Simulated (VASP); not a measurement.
# InBi (F-43m) in VASP: a series of runs

The runs below take InBi through single point, with r2SCAN.

Everything below comes from runs of VASP 6.6.1. Logs are shortened: lines on timing, memory, paths and dates and some standing lists are left out, and cuts for length are marked.

## Step 1: Starting point

Symmetry: F-43m, No. 216, cubic system. The conventional cell has a = 6.757 Å, b = 6.757 Å, c = 6.757 Å, α = 90.00°, β = 90.00°, γ = 90.00°. In (site symmetry -43m) has 4 Bi at 2.93 Å as nearest neighbours. Bi (site symmetry -43m) is surrounded by 4 In at 2.93 Å.

Measurements of this composition are mostly on another form, of space group No. 129.

## Step 2: Single point, r2SCAN

The input, POSCAR:

```
InBi
1.0
    0.0000000000      3.3783800555      3.3783800555
    3.3783800555      0.0000000000      3.3783800555
    3.3783800555      3.3783800555      0.0000000000
In Bi
1 1
Direct
    0.0000000000      0.0000000000      0.0000000000
    0.2500000000      0.2500000000      0.2500000000
```

The input, INCAR.step1:

```
SYSTEM = InBi
PREC = Accurate
ENCUT = 520
ISMEAR = 0
SIGMA = 0.1
LREAL = .FALSE.
LASPH = .TRUE.
NELM = 100
NBANDS = 21
GGA = PE
ALGO = Normal
EDIFF = 1E-4
LWAVE = .TRUE.
LCHARG = .FALSE.
```

The input, INCAR.step2:

```
SYSTEM = InBi
PREC = Accurate
ENCUT = 520
EDIFF = 1E-6
ISMEAR = 0
SIGMA = 0.1
LREAL = .FALSE.
LASPH = .TRUE.
NELM = 100
ALGO = Normal
ISIF = 2
LWAVE = .FALSE.
LCHARG = .FALSE.
METAGGA = R2SCAN
LMIXTAU = .TRUE.
NBANDS = 21
ISTART = 1
```

The input, KPOINTS:

```
regular mesh
0
G
  12 12 12
  0 0 0
```

Potentials or basis: VASP PAW PBE potentials, release 64 (In_d, Bi_d).

The run is started by

```sh
> cat potpaw_PBE.64/In_d/POTCAR potpaw_PBE.64/Bi_d/POTCAR > POTCAR
> cp INCAR.step1 INCAR
> mpirun -np 1 vasp_std > vasp.out
> cp INCAR.step2 INCAR
> mpirun -np 1 vasp_std > vasp.out
```

OUTCAR:

```text
SYSTEM = InBi
   PREC = Accurate
   ENCUT = 520
   EDIFF = 1E-6
   ISMEAR = 0
   LREAL = .FALSE.
   LASPH = .TRUE.
   NELM = 100
   ISIF = 2
   METAGGA = R2SCAN
   ISTART = 1

 ion  position               nearest neighbor table
   1  0.000  0.000  0.000-   2 2.93   2 2.93   2 2.93   2 2.93
   2  0.250  0.250  0.250-   1 2.93   1 2.93   1 2.93   1 2.93

  LATTYP: Found a face centered cubic cell.
 ALAT       =     6.7567601110

  Lattice vectors:

 A1 = (   0.0000000000,   3.3783800555,   3.3783800555)
 A2 = (   3.3783800555,   0.0000000000,   3.3783800555)
 A3 = (   3.3783800555,   3.3783800555,   0.0000000000)

Analysis of symmetry for initial positions (statically):
=====================================================================
 Subroutine PRICEL returns:
 Original cell was already a primitive cell.

 Routine SETGRP: Setting up the symmetry group for a
 face centered cubic supercell.

 Subroutine GETGRP returns: Found 24 space group operations
 (whereof 24 operations were pure point group operations)
 out of a pool of 48 trial point group operations.

The static configuration has the point symmetry T_d .

Analysis of symmetry for dynamics (positions and initial velocities):
=====================================================================
 Subroutine PRICEL returns:
 Original cell was already a primitive cell.

 Routine SETGRP: Setting up the symmetry group for a
 face centered cubic supercell.

 Subroutine GETGRP returns: Found 24 space group operations
 (whereof 24 operations were pure point group operations)
 out of a pool of 48 trial point group operations.

The dynamic configuration has the point symmetry T_d .

 Subroutine INISYM returns: Found 24 space group operations
 (whereof 24 operations are pure point group operations),
 and found     1 'primitive' translations

----------------------------------------------------------------------------------------

                                     Primitive cell

  volume of cell :      77.1180

  direct lattice vectors                    reciprocal lattice vectors
     0.000000000  3.378380056  3.378380056    -0.147999927  0.147999927  0.147999927
     3.378380056  0.000000000  3.378380056     0.147999927 -0.147999927  0.147999927
     3.378380056  3.378380056  0.000000000     0.147999927  0.147999927 -0.147999927

  length of vectors
     4.777750893  4.777750893  4.777750893     0.256343392  0.256343392  0.256343392

  position of ions in fractional coordinates (direct lattice)
     0.000000000  0.000000000  0.000000000
     0.250000000  0.250000000  0.250000000

  ion indices of the primitive-cell ions
   primitive index   ion index
                 1           1
                 2           2

----------------------------------------------------------------------------------------

 KPOINTS: regular mesh

Automatic generation of k-mesh.
 Grid dimensions read from file:
 generate k-points for:   12   12   12

 Generating k-lattice:

  Cartesian coordinates                     Fractional coordinates (reciprocal lattice)
    -0.012333327  0.012333327  0.012333327     0.083333333  0.000000000  0.000000000
     0.012333327 -0.012333327  0.012333327     0.000000000  0.083333333  0.000000000
     0.012333327  0.012333327 -0.012333327     0.000000000  0.000000000  0.083333333

  Length of vectors
     0.021361949  0.021361949  0.021361949

  Shift w.r.t. Gamma in fractional coordinates (k-lattice)
     0.000000000  0.000000000  0.000000000

 Subroutine IBZKPT returns following result:
 ===========================================

 Found     72 irreducible k-points:

 Following reciprocal coordinates:
            Coordinates               Weight
  0.000000  0.000000  0.000000      1.000000
  0.083333  0.000000  0.000000      8.000000
  0.166667  0.000000  0.000000      8.000000
  0.250000  0.000000  0.000000      8.000000
  0.333333  0.000000  0.000000      8.000000
  0.416667  0.000000  0.000000      8.000000
[... 16 lines left out ...]
  0.500000  0.166667  0.000000     24.000000
 -0.416667  0.166667  0.000000     24.000000
 [... further k-points ...]
   k-points           NKPTS =     72   k-points in BZ     NKDIM =     72   number of bands    NBANDS=     21
   number of dos      NEDOS =    301   number of ions     NIONS =      2
   total plane-waves  NPLWV =  46656
   dimension x,y,z NGX =    36 NGY =   36 NGZ =   36
   dimension x,y,z NGXF=    72 NGYF=   72 NGZF=   72
   ions per type =               1   1
   NGX,Y,Z   is equivalent  to a cutoff of  12.53, 12.53, 12.53 a.u.
   NGXF,Y,Z  is equivalent  to a cutoff of  25.05, 25.05, 25.05 a.u.
 SYSTEM =  InBi
   PREC   = accura    normal or accurate (medium, high low for compatibility)
   ISTART =      1    job   : 0-new  1-cont  2-samecut
   ICHARG =      0    charge: 1-file 2-atom 10-const
   ISPIN  =      1    spin polarized calculation?
   LNONCOLLINEAR =      F non collinear calculations
   LSORBIT =      F    spin-orbit coupling
   LASPH  =      T    aspherical Exc in radial PAW
   ENCUT  =  520.0 eV  38.22 Ry    6.18 a.u.   8.88  8.88  8.88*2*pi/ulx,y,z
   NELM   =    100;   NELMIN=  2; NELMDL=  0     # of ELM steps
   EDIFF  = 0.1E-05   stopping-criterion for ELM
   LREAL  =      F    real-space projection
   EDIFFG = 0.1E-04   stopping-criterion for IOM
   NSW    =      0    number of steps for IOM
   IBRION =     -1    ionic relax: 0-MD 1-quasi-New 2-CG
   NFREE  =      0    steps in history (QN), initial steepest desc. (CG)
   ISIF   =      2    stress and relaxation
   ISYM   =      2    0-nonsym 1-usesym 2-fastsym
   POTIM  = 0.5000    time-step for ionic-motion
   TEBEG  =    0.0;   TEEND  =   0.0 temperature during run
   PSTRESS=    0.0 pullay stress
   NELECT =      28.0000    total number of electrons
   NUPDOWN=      -1.0000    fix difference up-down
   EMIN   =  10.00;   EMAX   =-10.00  energy-range for DOS
   EFERMI =   0.00;   METHOD = LEGACY
   ISMEAR =     0;   SIGMA  =   0.10  broadening in eV -4-tet -1-fermi 0-gaus
   EFERMI_NEDOS =   21; number of points for ismear=-14 and -15
   IALGO  =     38    algorithm
   IMIX   =      4    mixing-type and parameters
     AMIX     =   0.40;   BMIX     =  1.00
     AMIX_MAG =   1.60;   BMIX_MAG =  1.00
  volume/ion in A,a.u.               =      38.56       260.21
  Fermi-wavevector in a.u.,A,eV,Ry     =   1.167909  2.207028 18.558502  1.364011
  Thomas-Fermi vector in A             =   2.304403
   LORBIT       =      0    0 simple, 1 ext, 2 COOP (PROOUT), +10 PAW based schemes
   METAGGA = R2SCAN    functional components
   LHFCALC =     F    Hartree Fock is set to
   AEXX    =    0.0000 exact exchange contribution
   IVDW    =     0    specifies the selected vdW correction
   LEPSILON=     F    determine dielectric tensor
   LRPA    =     F    only Hartree local field effects (RPA)
 non-spin polarized calculation
 Gauss-broadening in eV      SIGMA  =   0.10
  energy-cutoff  :      520.00
  volume of cell :       77.12
 maximum number of plane-waves:      2120
   NGX = 17   NGY = 17   NGZ = 17

 number of electron      27.9999999 magnetization

 Free energy of the ion-electron system (eV)
  ---------------------------------------------------
  ext. energy  EPLUGINS =         0.00000000
  ---------------------------------------------------
  free energy    TOTEN  =       -81.24964489 eV

  energy without entropy =      -81.24906094  energy(sigma->0) =      -81.24935291

 E-fermi :   4.3904     XC(G=0):  -9.1220

 val. band max:        4.3779427217   @ k =   0.0000   0.0000   0.0000
 cond. band min:       4.4375025778   @ k =   0.5000   0.0000   0.0000
 fundamental gap:      0.0595598561
 Fermi energy:         4.3904335691

 k-point     1 :       0.0000    0.0000    0.0000
  band No.  band energies     occupation
      1     -18.6563      2.00000
      2     -18.6563      2.00000
      3     -18.6563      2.00000
      4     -18.6233      2.00000
      5     -18.6233      2.00000
      6     -10.7867      2.00000
[... 13 lines left out ...]
     20      13.1544      0.00000
     21      13.1607      0.00000

 k-point     2 :       0.0833    0.0000    0.0000
  band No.  band energies     occupation
      1     -18.6563      2.00000
      2     -18.6561      2.00000
      3     -18.6561      2.00000
      4     -18.6232      2.00000
      5     -18.6232      2.00000
      6     -10.7915      2.00000
[... 13 lines left out ...]
     20      12.4582      0.00000
     21      12.4582      0.00000

 k-point     3 :       0.1667    0.0000    0.0000
  band No.  band energies     occupation
      1     -18.6562      2.00000
      2     -18.6556      2.00000
      3     -18.6556      2.00000
      4     -18.6228      2.00000
      5     -18.6228      2.00000
      6     -10.8046      2.00000
[... 13 lines left out ...]
     20      12.0262      0.00000
     21      12.0262      0.00000

 k-point     4 :       0.2500    0.0000    0.0000
  band No.  band energies     occupation
      1     -18.6562      2.00000
      2     -18.6550      2.00000
      3     -18.6550      2.00000
      4     -18.6223      2.00000
      5     -18.6223      2.00000
      6     -10.8218      2.00000
[... 13 lines left out ...]
     20      11.9854      0.00000
     21      11.9854      0.00000

 k-point     5 :       0.3333    0.0000    0.0000
  band No.  band energies     occupation
      1     -18.6562      2.00000
      2     -18.6544      2.00000
      3     -18.6544      2.00000
      4     -18.6218      2.00000
      5     -18.6218      2.00000
      6     -10.8385      2.00000
[... 13 lines left out ...]
     20      12.3853      0.00000
     21      12.3853      0.00000
[... 382 lines left out ...]
     20      12.6343      0.00000
     21      13.3766      0.00000

 k-point    22 :       0.4167    0.1667    0.0000
  band No.  band energies     occupation
      1     -18.6570      2.00000
      2     -18.6537      2.00000
      3     -18.6530      2.00000
      4     -18.6227      2.00000
      5     -18.6202      2.00000
      6     -10.8558      2.00000
[... 13 lines left out ...]
     20      13.0300      0.00000
     21      13.8391      0.00000

 k-point    23 :       0.5000    0.1667    0.0000
  band No.  band energies     occupation
      1     -18.6563      2.00000
      2     -18.6538      2.00000
      3     -18.6529      2.00000
      4     -18.6221      2.00000
      5     -18.6203      2.00000
      6     -10.8630      2.00000
[... 13 lines left out ...]
     20      13.2019      0.00000
     21      13.7943      0.00000

 k-point    24 :      -0.4167    0.1667    0.0000
  band No.  band energies     occupation
      1     -18.6558      2.00000
      2     -18.6541      2.00000
      3     -18.6531      2.00000
      4     -18.6216      2.00000
      5     -18.6207      2.00000
      6     -10.8634      2.00000
[... 13 lines left out ...]
     20      12.7405      0.00000
     21      12.8544      0.00000

 [... further k-points ...]

------------------------ aborting loop because EDIFF is reached ----------------------------------------

  FORCE on cell =-STRESS in cart. coord.  units (eV):
  Direction    XX          YY          ZZ          XY          YZ          ZX
  --------------------------------------------------------------------------------------
  -------------------------------------------------------------------------------------
  Total       -0.0180548     -0.0180548     -0.0180548      0.0000000      0.0000000      0.0000000
  in kB       -0.3750997     -0.3750997     -0.3750997      0.0000000      0.0000000      0.0000000
  external PRESSURE =      -0.3750997 kB  Pullay stress =       0.0000000 kB

 VOLUME and BASIS-vectors are now :
 -----------------------------------------------------------------------------
  energy-cutoff  :      520.00
  volume of cell :       77.12
      direct lattice vectors                 reciprocal lattice vectors
     0.000000000  3.378380056  3.378380056    -0.147999927  0.147999927  0.147999927
     3.378380056  0.000000000  3.378380056     0.147999927 -0.147999927  0.147999927
     3.378380056  3.378380056  0.000000000     0.147999927  0.147999927 -0.147999927

 POSITION                                       TOTAL-FORCE (eV/Angst)
 -----------------------------------------------------------------------------------
      0.00000      0.00000      0.00000        -0.000000     -0.000000     -0.000000
      1.68919      1.68919      1.68919         0.000000      0.000000      0.000000
 -----------------------------------------------------------------------------------
    total drift:                               -0.000002     -0.000002     -0.000002

  FREE ENERGIE OF THE ION-ELECTRON SYSTEM (eV)
  ---------------------------------------------------
  free  energy   TOTEN  =       -81.2496448884 eV

  energy  without entropy=      -81.2490609382  energy(sigma->0) =      -81.24935291
```

It took 3.4 min on 1 thread of Intel Xeon Platinum 8488C (Sapphire Rapids), shared host; peak memory 0.29 GiB.

What came out:

* Free energy: -81.2496 eV
* Pressure: 0.0 GPa
* Band gap on the k mesh: none (metal or under the smearing width)

Caveat: the PAW data sets were made with another functional, which shifts forces and pressure a little; spin-orbit coupling is left out, which moves the levels of the heavy elements.

## Step 3: Single point, r2SCAN

This run uses another cell than the first one, of 38.74 Å³/atom, 1.005 times its volume.

The input, POSCAR:

```
InBi
1.0
    0.0000000000      3.3835383100      3.3835383100
    3.3835383100      0.0000000000      3.3835383100
    3.3835383100      3.3835383100      0.0000000000
In Bi
1 1
Direct
    0.0000000000      0.0000000000      0.0000000000
    0.2500000000      0.2500000000      0.2500000000
```

The input, INCAR.step1:

```
SYSTEM = InBi
ALGO = Normal
EDIFF = 1E-4
ENCUT = 520
GGA = PE
ISMEAR = 0
LASPH = .TRUE.
LCHARG = .FALSE.
LREAL = .FALSE.
LWAVE = .TRUE.
NBANDS = 21
NELM = 100
PREC = Accurate
SIGMA = 0.1
```

The input, INCAR.step2:

```
SYSTEM = InBi
ALGO = Normal
EDIFF = 1E-7
ENCUT = 520
ISIF = 2
ISMEAR = 0
ISTART = 1
LASPH = .TRUE.
LCHARG = .FALSE.
LMIXTAU = .TRUE.
LREAL = .FALSE.
LWAVE = .FALSE.
METAGGA = R2SCAN
NBANDS = 21
NELM = 100
PREC = Accurate
SIGMA = 0.1
```

The input, KPOINTS:

```
k-points
0
G
  6 6 6
  0 0 0
```

Potentials or basis: VASP PAW PBE potentials, release 64 (In_d, Bi_d).

The run is started by

```sh
> cat potpaw_PBE.64/In_d/POTCAR potpaw_PBE.64/Bi_d/POTCAR > POTCAR
> cp INCAR.step1 INCAR
> mpirun -np 1 vasp_std > vasp.out
> cp INCAR.step2 INCAR
> mpirun -np 1 vasp_std > vasp.out
```

It took 84 s on 1 thread of Intel Xeon Platinum 8488C (Sapphire Rapids), shared host; peak memory 0.22 GiB.

It converged, with:

```yaml
Free_energy: -81.2237 eV
Pressure: -0.2 GPa
Band_gap_on_the_k_mesh: none (metal or under the smearing width)
```

Levels at points of the mesh, in eV from the Fermi level:
| k point | band 11 | band 12 | band 13 | band 14 | band 15 | band 16 | band 17 | band 18 |
| --- | --- | --- | --- | --- | --- | --- | --- | --- |
| (0.00, 0.00, 0.00) | -11.95 | -1.62 | 0.01 | 0.01 | 0.01 | 3.11 | 3.11 | 3.11 |
| (0.50, 0.00, 0.00) | -11.00 | -5.61 | -0.96 | -0.96 | 0.06 | 4.01 | 4.01 | 6.10 |
| (0.50, 0.50, 0.00) | -10.64 | -5.85 | -2.15 | -2.15 | 1.35 | 1.48 | 8.01 | 8.01 |

Caveat: the PAW data sets were made with another functional, which shifts forces and pressure a little; spin-orbit coupling is left out, which moves the levels of the heavy elements.
